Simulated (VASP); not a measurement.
# HgPt (P4/mmm) in VASP: further runs

HgPt is run at these levels: PBEsol; tasks: single point.

Program: VASP 6.6.1. These are calculated values, not measurements. Logs are shortened: lines on timing, memory, paths and dates and some standing lists are left out, and cuts for length are marked.

## 1. The cell of the first run

The structure is tetragonal, space group P4/mmm (No. 123). The conventional cell has a = 2.882 Å, b = 2.882 Å, c = 3.768 Å, α = 90.00°, β = 90.00°, γ = 90.00°. Within 3.8 Å of Hg (site symmetry 4/mmm) lie 8 Pt at 2.78 Å and 6 Hg at 2.88 to 3.77 Å. Within 3.8 Å of Pt (site symmetry 4/mmm) lie 8 Hg at 2.78 Å and 6 Pt at 2.88 to 3.77 Å.

## 2. Single point, PBEsol (strain -0.030 along x and y, -0.015 along z)

File INCAR:

```
  PREC = Accurate
  ENCUT = 570
  EDIFF = 1E-6
  ISMEAR = 0
  SIGMA = 0.15
  LREAL = F
  LASPH = T
  NELM = 120
  ALGO = Normal
  ISIF = 2
  LWAVE = F
  LCHARG = F
  GGA = PS
  NBANDS = 26
  GGA_COMPAT = F
```

File KPOINTS:

```
Automatic mesh
0
Gamma
  16 16 12
```

File POSCAR:

```
HgPt
1.0
    2.8818700000      0.0000000000      0.0000000000
    0.0000000000      2.8818700000      0.0000000000
    0.0000000000      0.0000000000      3.7676250000
Hg Pt
1 1
Direct
    0.0000000000      0.0000000000      0.0000000000
    0.5000000000      0.5000000000      0.5000000000
```

Potentials or basis: VASP PAW PBE potentials, release 64 (Hg_sv_GW, Pt_sv_GW).

Started as:

```sh
cat potpaw_PBE.64/Hg_sv_GW/POTCAR potpaw_PBE.64/Pt_sv_GW/POTCAR > POTCAR
mpirun -np 1 vasp_std > vasp.out
```

OUTCAR:

```text
PREC = Accurate
   ENCUT = 570
   EDIFF = 1E-6
   ISMEAR = 0
   LREAL = F
   LASPH = T
   NELM = 120
   ISIF = 2
   GGA = PS

 ion  position               nearest neighbor table
   1  0.000  0.000  0.000-   2 2.78   2 2.78   2 2.78   2 2.78   2 2.78   2 2.78   2 2.78   2 2.78

   2  0.500  0.500  0.500-   1 2.78   1 2.78   1 2.78   1 2.78   1 2.78   1 2.78   1 2.78   1 2.78

  LATTYP: Found a simple tetragonal cell.
 ALAT       =     2.8818700000
 C/A-ratio  =     1.3073542526

  Lattice vectors:

 A1 = (   2.8818700000,   0.0000000000,   0.0000000000)
 A2 = (   0.0000000000,   2.8818700000,   0.0000000000)
 A3 = (   0.0000000000,   0.0000000000,   3.7676250000)

Analysis of symmetry for initial positions (statically):
=====================================================================
 Subroutine PRICEL returns:
 Original cell was already a primitive cell.

 Routine SETGRP: Setting up the symmetry group for a
 simple tetragonal supercell.

 Subroutine GETGRP returns: Found 16 space group operations
 (whereof 16 operations were pure point group operations)
 out of a pool of 16 trial point group operations.

The static configuration has the point symmetry D_4h.

Analysis of symmetry for dynamics (positions and initial velocities):
=====================================================================
 Subroutine PRICEL returns:
 Original cell was already a primitive cell.

 Routine SETGRP: Setting up the symmetry group for a
 simple tetragonal supercell.

 Subroutine GETGRP returns: Found 16 space group operations
 (whereof 16 operations were pure point group operations)
 out of a pool of 16 trial point group operations.

The dynamic configuration has the point symmetry D_4h.

 Subroutine INISYM returns: Found 16 space group operations
 (whereof 16 operations are pure point group operations),
 and found     1 'primitive' translations

----------------------------------------------------------------------------------------

                                     Primitive cell

  volume of cell :      31.2908

  direct lattice vectors                    reciprocal lattice vectors
     2.881870000  0.000000000  0.000000000     0.346996915  0.000000000  0.000000000
     0.000000000  2.881870000  0.000000000     0.000000000  0.346996915  0.000000000
     0.000000000  0.000000000  3.767625000     0.000000000  0.000000000  0.265419196

  length of vectors
[... 79 lines left out ...]
   LASPH  =      T    aspherical Exc in radial PAW
   ENCUT  =  570.0 eV  41.89 Ry    6.47 a.u.   5.61  5.61  7.33*2*pi/ulx,y,z
   NELM   =    120;   NELMIN=  2; NELMDL= -5     # of ELM steps
   EDIFF  = 0.1E-05   stopping-criterion for ELM
   LREAL  =      F    real-space projection
   EDIFFG = 0.1E-04   stopping-criterion for IOM
   NSW    =      0    number of steps for IOM
   IBRION =     -1    ionic relax: 0-MD 1-quasi-New 2-CG
   NFREE  =      0    steps in history (QN), initial steepest desc. (CG)
   ISIF   =      2    stress and relaxation
   ISYM   =      2    0-nonsym 1-usesym 2-fastsym
   POTIM  = 0.5000    time-step for ionic-motion
   TEBEG  =    0.0;   TEEND  =   0.0 temperature during run
   PSTRESS=    0.0 pullay stress
   NELECT =      38.0000    total number of electrons
   NUPDOWN=      -1.0000    fix difference up-down
   EMIN   =  10.00;   EMAX   =-10.00  energy-range for DOS
   EFERMI =   0.00;   METHOD = LEGACY
   ISMEAR =     0;   SIGMA  =   0.15  broadening in eV -4-tet -1-fermi 0-gaus
   EFERMI_NEDOS =   21; number of points for ismear=-14 and -15
   IALGO  =     38    algorithm
   IMIX   =      4    mixing-type and parameters
     AMIX     =   0.40;   BMIX     =  1.00
     AMIX_MAG =   1.60;   BMIX_MAG =  1.00
  volume/ion in A,a.u.               =      15.65       105.58
  Fermi-wavevector in a.u.,A,eV,Ry     =   1.746615  3.300624 41.506809  3.050664
  Thomas-Fermi vector in A             =   2.818075
   LORBIT       =      0    0 simple, 1 ext, 2 COOP (PROOUT), +10 PAW based schemes
   GGA     = PS    functional components
   LHFCALC =     F    Hartree Fock is set to
   AEXX    =    0.0000 exact exchange contribution
   IVDW    =     0    specifies the selected vdW correction
   LEPSILON=     F    determine dielectric tensor
   LRPA    =     F    only Hartree local field effects (RPA)
 non-spin polarized calculation
 Gauss-broadening in eV      SIGMA  =   0.15
  energy-cutoff  :      570.00
  volume of cell :       31.29
 maximum number of plane-waves:       991
 NGX is ok and might be reduce to    24
   NGX = 11   NGY = 11   NGZ = 15

 number of electron      37.9999994 magnetization

 Free energy of the ion-electron system (eV)
  ---------------------------------------------------
  ext. energy  EPLUGINS =         0.00000000
  ---------------------------------------------------
  free energy    TOTEN  =        -7.41097226 eV

  energy without entropy =       -7.40515191  energy(sigma->0) =       -7.40806209

 E-fermi :  10.6760     XC(G=0): -14.0722

 val. band max:       10.6626094407   @ k =   0.4375   0.1250   0.5000
 cond. band min:      10.6837152944   @ k =   0.3125   0.2500   0.5000
 fundamental gap:      0.0211058537
 Fermi energy:        10.6759522846

 k-point     1 :       0.0000    0.0000    0.0000
  band No.  band energies     occupation
      1    -105.0022      2.00000
      2     -87.6929      2.00000
      3     -53.2923      2.00000
      4     -53.2862      2.00000
      5     -53.2862      2.00000
      6     -41.8775      2.00000
[... 685 lines left out ...]
     25      24.0477      0.00000
     26      24.7990      0.00000

 [... further k-points ...]

------------------------ aborting loop because EDIFF is reached ----------------------------------------

  FORCE on cell =-STRESS in cart. coord.  units (eV):
  Direction    XX          YY          ZZ          XY          YZ          ZX
  --------------------------------------------------------------------------------------
  -------------------------------------------------------------------------------------
  Total        4.0003347      4.0003347      4.0188117      0.0000000      0.0000000      0.0000000
  in kB      204.8285415    204.8285415    205.7746147      0.0000000      0.0000000      0.0000000
  external PRESSURE =     205.1438992 kB  Pullay stress =       0.0000000 kB

 VOLUME and BASIS-vectors are now :
 -----------------------------------------------------------------------------
  energy-cutoff  :      570.00
  volume of cell :       31.29
      direct lattice vectors                 reciprocal lattice vectors
     2.881870000  0.000000000  0.000000000     0.346996915  0.000000000  0.000000000
     0.000000000  2.881870000  0.000000000     0.000000000  0.346996915  0.000000000
     0.000000000  0.000000000  3.767625000     0.000000000  0.000000000  0.265419196

 POSITION                                       TOTAL-FORCE (eV/Angst)
 -----------------------------------------------------------------------------------
      0.00000      0.00000      0.00000         0.000000      0.000000      0.000000
      1.44094      1.44094      1.88381         0.000000      0.000000      0.000000
 -----------------------------------------------------------------------------------
    total drift:                                0.000000      0.000000     -0.000000

  FREE ENERGIE OF THE ION-ELECTRON SYSTEM (eV)
  ---------------------------------------------------
  free  energy   TOTEN  =        -7.4109722627 eV

  energy  without entropy=       -7.4051519140  energy(sigma->0) =       -7.40806209
```

OSZICAR:

```text
N       E                     dE             d eps       ncg     rms          rms(c)
DAV:   1     0.773910110992E+03    0.77391E+03   -0.24993E+04 16666   0.215E+03
DAV:   2     0.464281485220E+02   -0.72748E+03   -0.69662E+03 16462   0.784E+02
DAV:   3    -0.671478660850E+01   -0.53143E+02   -0.52057E+02 23390   0.218E+02
DAV:   4    -0.833426835556E+01   -0.16195E+01   -0.16146E+01 19964   0.427E+01
DAV:   5    -0.838193111641E+01   -0.47663E-01   -0.47648E-01 23158   0.757E+00    0.847E+01
DAV:   6    -0.748501536931E+01    0.89692E+00   -0.35064E+00 20160   0.132E+01    0.411E+01
DAV:   7    -0.745765616890E+01    0.27359E-01   -0.80407E-01 23474   0.151E+01    0.156E+01
DAV:   8    -0.741394956612E+01    0.43707E-01   -0.19200E-01 23374   0.662E+00    0.194E+00
DAV:   9    -0.741132668723E+01    0.26229E-02   -0.21382E-02 23710   0.244E+00    0.120E+00
DAV:  10    -0.741102796811E+01    0.29872E-03   -0.10245E-03 22748   0.594E-01    0.668E-01
DAV:  11    -0.741097567086E+01    0.52297E-04   -0.16573E-04 21038   0.179E-01    0.443E-02
DAV:  12    -0.741097228530E+01    0.33856E-05   -0.12130E-05 20830   0.374E-02    0.102E-02
DAV:  13    -0.741097226266E+01    0.22636E-07   -0.80415E-07 12258   0.924E-03
   1 F= -.74109723E+01 E0= -.74080621E+01  d E =-.582035E-02
```

It took 1.7 min on 1 thread of Intel Xeon 6975P-C (Granite Rapids), shared host; peak memory 0.45 GiB.

What came out:

```
Free energy            : -7.4110 eV
Pressure               : 20.5 GPa
Band gap on the k mesh : zero (bands 19 and 20 overlap by 4.15 eV)
```

Stress tensor (GPa, compression positive):
```
20.48  0.00  0.00
 0.00 20.48  0.00
 0.00  0.00 20.58
```

Caveat: the cell differs from its parent crystal (strain -0.030 along x and y, -0.015 along z); the cell stands under pressure; the PAW data sets were made with another functional, which shifts forces and pressure a little; spin-orbit coupling is left out, which moves the levels of the heavy elements.

[end of part 1 of 4]

The gap in the log of VASP goes by the Fermi energy; the results here count the filled bands.